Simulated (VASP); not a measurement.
# ZnNi (P4/mmm) in VASP: single point with r2SCAN

Aim: the single point of ZnNi with r2SCAN.

Program: VASP 6.6.1. These are calculated values, not measurements. Logs are shortened: lines on timing, memory, paths and dates and some standing lists are left out, and cuts for length are marked.

### 1 The crystal as given

Symmetry: P4/mmm, No. 123, tetragonal system. The conventional cell has a = 2.754 Å, b = 2.754 Å, c = 3.214 Å, α = 90.00°, β = 90.00°, γ = 90.00°. Zn (site symmetry 4/mmm) has 8 Ni at 2.52 Å and 4 Zn at 2.75 Å as nearest neighbours. Around Ni (site symmetry 4/mmm) lie 8 Zn at 2.52 Å and 4 Ni at 2.75 Å.

### 2 Single point, r2SCAN, collinear spin, typed start

Input file POSCAR:

```
ZnNi
1.0
    2.7541809127      0.0000000000      0.0000000000
    0.0000000000      2.7541809127      0.0000000000
    0.0000000000      0.0000000000      3.2140000000
Zn Ni
1 1
Direct
    0.5000000000      0.5000000000      0.5000000000
    0.0000000000      0.0000000000      0.0000000000
```

Input file INCAR.step1:

```
PREC = Accurate
ENCUT = 520
ISMEAR = 0
SIGMA = 0.1
LREAL = F
LASPH = T
NELM = 150
ISPIN = 2
MAGMOM = 0 2
LMAXMIX = 4
NBANDS = 22
GGA = PE
ALGO = Normal
EDIFF = 1E-4
LWAVE = T
LCHARG = F
```

Input file INCAR.step2:

```
PREC = Accurate
ENCUT = 520
EDIFF = 1E-6
ISMEAR = 0
SIGMA = 0.1
LREAL = F
LASPH = T
NELM = 150
ALGO = Normal
ISIF = 2
LWAVE = F
LCHARG = F
ISPIN = 2
MAGMOM = 0 2
LORBIT = 11
LMAXMIX = 4
METAGGA = R2SCAN
LMIXTAU = T
NBANDS = 22
ISTART = 1
```

Input file KPOINTS:

```
Automatic mesh
0
Gamma
  6 6 6
```

Potentials or basis: VASP PAW PBE potentials, release 64 (Zn, Ni).

Launch:

```sh
$ cat potpaw_PBE.64/Zn/POTCAR potpaw_PBE.64/Ni/POTCAR > POTCAR
$ cp INCAR.step1 INCAR
$ mpirun -np 1 vasp_std > vasp.out
$ cp INCAR.step2 INCAR
$ mpirun -np 1 vasp_std > vasp.out
```

OUTCAR:

```text
PREC = Accurate
   ENCUT = 520
   EDIFF = 1E-6
   ISMEAR = 0
   LREAL = F
   LASPH = T
   NELM = 150
   ISIF = 2
   ISPIN = 2
   LORBIT = 11
   METAGGA = R2SCAN
   ISTART = 1

 ion  position               nearest neighbor table
   1  0.500  0.500  0.500-   2 2.52   2 2.52   2 2.52   2 2.52   2 2.52   2 2.52   2 2.52   2 2.52

   2  0.000  0.000  0.000-   1 2.52   1 2.52   1 2.52   1 2.52   1 2.52   1 2.52   1 2.52   1 2.52

  LATTYP: Found a simple tetragonal cell.
 ALAT       =     2.7541809127
 C/A-ratio  =     1.1669531167

  Lattice vectors:

 A1 = (   2.7541809127,   0.0000000000,   0.0000000000)
 A2 = (   0.0000000000,   2.7541809127,   0.0000000000)
 A3 = (   0.0000000000,   0.0000000000,   3.2140000000)

Analysis of symmetry for initial positions (statically):
=====================================================================
 Subroutine PRICEL returns:
 Original cell was already a primitive cell.

 Routine SETGRP: Setting up the symmetry group for a
 simple tetragonal supercell.

 Subroutine GETGRP returns: Found 16 space group operations
 (whereof 16 operations were pure point group operations)
 out of a pool of 16 trial point group operations.

The static configuration has the point symmetry D_4h.

Analysis of symmetry for dynamics (positions and initial velocities):
=====================================================================
 Subroutine PRICEL returns:
 Original cell was already a primitive cell.

 Routine SETGRP: Setting up the symmetry group for a
 simple tetragonal supercell.

 Subroutine GETGRP returns: Found 16 space group operations
 (whereof 16 operations were pure point group operations)
 out of a pool of 16 trial point group operations.

The dynamic configuration has the point symmetry D_4h.

Analysis of structural, dynamic, and magnetic symmetry:
=====================================================================
 Subroutine PRICEL returns:
 Original cell was already a primitive cell.

 Routine SETGRP: Setting up the symmetry group for a
 simple tetragonal supercell.

 Subroutine GETGRP returns: Found 16 space group operations
 (whereof 16 operations were pure point group operations)
 out of a pool of 16 trial point group operations.

The overall configuration has the point symmetry D_4h.

 Subroutine INISYM returns: Found 16 space group operations
 (whereof 16 operations are pure point group operations),
 and found     1 'primitive' translations

----------------------------------------------------------------------------------------

                                     Primitive cell

  volume of cell :      24.3798

  direct lattice vectors                    reciprocal lattice vectors
     2.754180913  0.000000000  0.000000000     0.363084355  0.000000000  0.000000000
     0.000000000  2.754180913  0.000000000     0.000000000  0.363084355  0.000000000
     0.000000000  0.000000000  3.214000000     0.000000000  0.000000000  0.311138768

  length of vectors
     2.754180913  2.754180913  3.214000000     0.363084355  0.363084355  0.311138768

  position of ions in fractional coordinates (direct lattice)
     0.500000000  0.500000000  0.500000000
     0.000000000  0.000000000  0.000000000

  ion indices of the primitive-cell ions
   primitive index   ion index
                 1           1
                 2           2

----------------------------------------------------------------------------------------

 KPOINTS: Automatic mesh

Automatic generation of k-mesh.
 Grid dimensions read from file:
 generate k-points for:    6    6    6

 Generating k-lattice:

  Cartesian coordinates                     Fractional coordinates (reciprocal lattice)
     0.060514059  0.000000000  0.000000000     0.166666667  0.000000000  0.000000000
     0.000000000  0.060514059  0.000000000     0.000000000  0.166666667  0.000000000
     0.000000000  0.000000000  0.051856461     0.000000000  0.000000000  0.166666667

  Length of vectors
     0.060514059  0.060514059  0.051856461

  Shift w.r.t. Gamma in fractional coordinates (k-lattice)
     0.000000000  0.000000000  0.000000000

 Subroutine IBZKPT returns following result:
 ===========================================

 Found     40 irreducible k-points:

 Following reciprocal coordinates:
            Coordinates               Weight
  0.000000  0.000000  0.000000      1.000000
  0.166667  0.000000  0.000000      4.000000
  0.333333  0.000000  0.000000      4.000000
  0.500000  0.000000  0.000000      2.000000
  0.166667  0.166667  0.000000      4.000000
  0.333333  0.166667  0.000000      8.000000
[... 16 lines left out ...]
  0.333333  0.000000  0.333333      8.000000
  0.500000  0.000000  0.333333      4.000000
 [... further k-points ...]
   k-points           NKPTS =     40   k-points in BZ     NKDIM =     40   number of bands    NBANDS=     22
   number of dos      NEDOS =    301   number of ions     NIONS =      2
   total plane-waves  NPLWV =   9600
   dimension x,y,z NGX =    20 NGY =   20 NGZ =   24
   dimension x,y,z NGXF=    40 NGYF=   40 NGZF=   48
   ions per type =               1   1
   NGX,Y,Z   is equivalent  to a cutoff of  12.07, 12.07, 12.41 a.u.
   NGXF,Y,Z  is equivalent  to a cutoff of  24.14, 24.14, 24.83 a.u.
 SYSTEM =  unknown system
   PREC   = accura    normal or accurate (medium, high low for compatibility)
   ISTART =      1    job   : 0-new  1-cont  2-samecut
   ICHARG =      0    charge: 1-file 2-atom 10-const
   ISPIN  =      2    spin polarized calculation?
   LNONCOLLINEAR =      F non collinear calculations
   LSORBIT =      F    spin-orbit coupling
   LASPH  =      T    aspherical Exc in radial PAW
   ENCUT  =  520.0 eV  38.22 Ry    6.18 a.u.   5.12  5.12  5.98*2*pi/ulx,y,z
   NELM   =    150;   NELMIN=  2; NELMDL=  0     # of ELM steps
   EDIFF  = 0.1E-05   stopping-criterion for ELM
   LREAL  =      F    real-space projection
   EDIFFG = 0.1E-04   stopping-criterion for IOM
   NSW    =      0    number of steps for IOM
   IBRION =     -1    ionic relax: 0-MD 1-quasi-New 2-CG
   NFREE  =      0    steps in history (QN), initial steepest desc. (CG)
   ISIF   =      2    stress and relaxation
   ISYM   =      2    0-nonsym 1-usesym 2-fastsym
   POTIM  = 0.5000    time-step for ionic-motion
   TEBEG  =    0.0;   TEEND  =   0.0 temperature during run
   PSTRESS=    0.0 pullay stress
   NELECT =      22.0000    total number of electrons
   NUPDOWN=      -1.0000    fix difference up-down
   EMIN   =  10.00;   EMAX   =-10.00  energy-range for DOS
   EFERMI =   0.00;   METHOD = LEGACY
   ISMEAR =     0;   SIGMA  =   0.10  broadening in eV -4-tet -1-fermi 0-gaus
   EFERMI_NEDOS =   21; number of points for ismear=-14 and -15
   IALGO  =     38    algorithm
   IMIX   =      4    mixing-type and parameters
     AMIX     =   0.40;   BMIX     =  1.00
     AMIX_MAG =   1.60;   BMIX_MAG =  1.00
  volume/ion in A,a.u.               =      12.19        82.26
  Fermi-wavevector in a.u.,A,eV,Ry     =   1.581996  2.989539 34.051467  2.502712
  Thomas-Fermi vector in A             =   2.681987
   LORBIT       =     11    0 simple, 1 ext, 2 COOP (PROOUT), +10 PAW based schemes
   METAGGA = R2SCAN    functional components
   LHFCALC =     F    Hartree Fock is set to
   AEXX    =    0.0000 exact exchange contribution
   IVDW    =     0    specifies the selected vdW correction
   LEPSILON=     F    determine dielectric tensor
   LRPA    =     F    only Hartree local field effects (RPA)
 spin polarized calculation
 Gauss-broadening in eV      SIGMA  =   0.10
  energy-cutoff  :      520.00
  volume of cell :       24.38
 maximum number of plane-waves:       672
   NGX = 11   NGY = 11   NGZ = 11

 number of electron      21.9999995 magnetization       0.0000122

 number of electron      21.9999995 magnetization      -0.0000047

 Free energy of the ion-electron system (eV)
  ---------------------------------------------------
  ext. energy  EPLUGINS =         0.00000000
  ---------------------------------------------------
  free energy    TOTEN  =       -21.32196615 eV

  energy without entropy =      -21.31675644  energy(sigma->0) =      -21.31936129

 E-fermi :   5.7586     XC(G=0): -13.8016

 val. band max:        5.7342201140   @ k =   0.5000   0.0000   0.3333
 cond. band min:       5.7883395809   @ k =   0.5000   0.3333   0.1667
 fundamental gap:      0.0541194669
 Fermi energy:         5.7585944908

 spin component 1

 k-point     1 :       0.0000    0.0000    0.0000
  band No.  band energies     occupation
      1      -4.5831      1.00000
      2      -2.1193      1.00000
      3      -2.0317      1.00000
      4      -1.2723      1.00000
      5      -1.2723      1.00000
      6      -1.1226      1.00000
[... 14 lines left out ...]
     21      32.1364      0.00000
     22      33.7993      0.00000
[... 552 lines left out ...]
  band No.  band energies     occupation
      1      -2.0931      1.00000
      2      -2.0032      1.00000
      3      -1.4567      1.00000
      4      -1.3109      1.00000
      5      -1.2031      1.00000
      6       1.7131      1.00000
[... 14 lines left out ...]
     21      29.8258      0.00000
     22      30.4102      0.00000

 [... further k-points ...]

 spin component 2

 k-point     1 :       0.0000    0.0000    0.0000
  band No.  band energies     occupation
      1      -4.5832      1.00000
      2      -2.1193      1.00000
      3      -2.0317      1.00000
      4      -1.2723      1.00000
      5      -1.2723      1.00000
      6      -1.1226      1.00000
[... 14 lines left out ...]
     21      32.1364      0.00000
     22      33.7993      0.00000
[... 552 lines left out ...]
  band No.  band energies     occupation
      1      -2.0931      1.00000
      2      -2.0032      1.00000
      3      -1.4567      1.00000
      4      -1.3109      1.00000
      5      -1.2031      1.00000
      6       1.7131      1.00000
[... 14 lines left out ...]
     21      29.8258      0.00000
     22      30.4102      0.00000

 [... further k-points ...]
[... 5 lines left out ...]
  --------------------------------------------------------------------------------------
  -------------------------------------------------------------------------------------
  Total       -1.0846466     -1.0846466     -0.9974029      0.0000000      0.0000000      0.0000000
  in kB      -71.2800551    -71.2800551    -65.5466389      0.0000000      0.0000000      0.0000000
  external PRESSURE =     -69.3689163 kB  Pullay stress =       0.0000000 kB

 VOLUME and BASIS-vectors are now :
 -----------------------------------------------------------------------------
  energy-cutoff  :      520.00
  volume of cell :       24.38
      direct lattice vectors                 reciprocal lattice vectors
     2.754180913  0.000000000  0.000000000     0.363084355  0.000000000  0.000000000
     0.000000000  2.754180913  0.000000000     0.000000000  0.363084355  0.000000000
     0.000000000  0.000000000  3.214000000     0.000000000  0.000000000  0.311138768

 POSITION                                       TOTAL-FORCE (eV/Angst)
 -----------------------------------------------------------------------------------
      1.37709      1.37709      1.60700         0.000000      0.000000      0.000000
      0.00000      0.00000      0.00000         0.000000      0.000000      0.000000
 -----------------------------------------------------------------------------------
    total drift:                               -0.000000      0.000000      0.000000

  FREE ENERGIE OF THE ION-ELECTRON SYSTEM (eV)
  ---------------------------------------------------
  free  energy   TOTEN  =       -21.3219661459 eV

  energy  without entropy=      -21.3167564420  energy(sigma->0) =      -21.31936129

 total charge

# of ion       s       p       d       tot
------------------------------------------
    1        0.598   0.545   9.759  10.902
    2        0.432   0.429   8.437   9.298
--------------------------------------------------
tot          1.030   0.974  18.196  20.200

 magnetization (x)

# of ion       s       p       d       tot
------------------------------------------
    1       -0.000  -0.000   0.000  -0.000
    2       -0.000  -0.000  -0.000  -0.000
--------------------------------------------------
tot         -0.000  -0.000  -0.000  -0.000
```

It took 63 s on 1 thread of Intel Xeon Platinum 8488C (Sapphire Rapids), shared host; peak memory 0.16 GiB.

Results:

```yaml
Free_energy: -21.3220 eV
Pressure: -6.9 GPa
Band_gap_on_the_k_mesh: none (metal or under the smearing width)
Net_moment: 0.00 μB per cell
Valence_electrons_inside_the_program's_atomic_spheres: Zn 10.90; Ni 9.30
```

Stress tensor (GPa, compression positive):
```
-7.13  0.00  0.00
 0.00 -7.13  0.00
 0.00  0.00 -6.55
```

Levels at points of the mesh, in eV from the Fermi level:
Spin up:
```csv
k point,band 7,band 8,band 9,band 10,band 11,band 12,band 13,band 14,band 15,band 16
"(0.00, 0.00, 0.00)",-2.26,-2.14,-0.95,-0.95,-0.79,4.12,9.75,9.75,10.08,14.45
"(0.50, 0.00, 0.00)",-4.19,-2.19,-2.17,-1.49,-1.01,0.35,11.21,11.54,12.55,14.25
"(0.50, 0.50, 0.00)",-1.53,-1.36,-1.36,-0.54,-0.54,-0.27,4.58,5.17,13.47,15.05
"(0.00, 0.00, 0.50)",-5.76,-2.38,-1.41,-1.41,-0.83,-0.82,14.43,14.43,15.55,15.66
"(0.50, 0.00, 0.50)",-2.11,-1.87,-1.43,-1.19,-1.01,-0.69,3.17,3.64,17.53,18.89
"(0.50, 0.50, 0.50)",-3.12,-3.12,-0.74,-0.26,5.48,5.52,5.52,5.67,5.67,6.02
```
Spin down:
| k point | band 7 | band 8 | band 9 | band 10 | band 11 | band 12 | band 13 | band 14 | band 15 | band 16 |
| --- | --- | --- | --- | --- | --- | --- | --- | --- | --- | --- |
| (0.00, 0.00, 0.00) | -2.26 | -2.14 | -0.95 | -0.95 | -0.79 | 4.12 | 9.75 | 9.75 | 10.08 | 14.45 |
| (0.50, 0.00, 0.00) | -4.19 | -2.19 | -2.17 | -1.49 | -1.01 | 0.35 | 11.21 | 11.54 | 12.55 | 14.25 |
| (0.50, 0.50, 0.00) | -1.53 | -1.36 | -1.36 | -0.54 | -0.54 | -0.27 | 4.58 | 5.17 | 13.47 | 15.05 |
| (0.00, 0.00, 0.50) | -5.76 | -2.38 | -1.41 | -1.41 | -0.83 | -0.82 | 14.43 | 14.43 | 15.55 | 15.66 |
| (0.50, 0.00, 0.50) | -2.11 | -1.87 | -1.43 | -1.19 | -1.01 | -0.69 | 3.17 | 3.64 | 17.53 | 18.89 |
| (0.50, 0.50, 0.50) | -3.12 | -3.12 | -0.74 | -0.26 | 5.48 | 5.52 | 5.52 | 5.67 | 5.67 | 6.02 |

Caveat: the k mesh is coarse (spacing up to 0.38 Å⁻¹), so the values aren't converged; the starting moments collapsed, and a magnetic state may lie lower; the PAW data sets were made with another functional, which shifts forces and pressure a little.
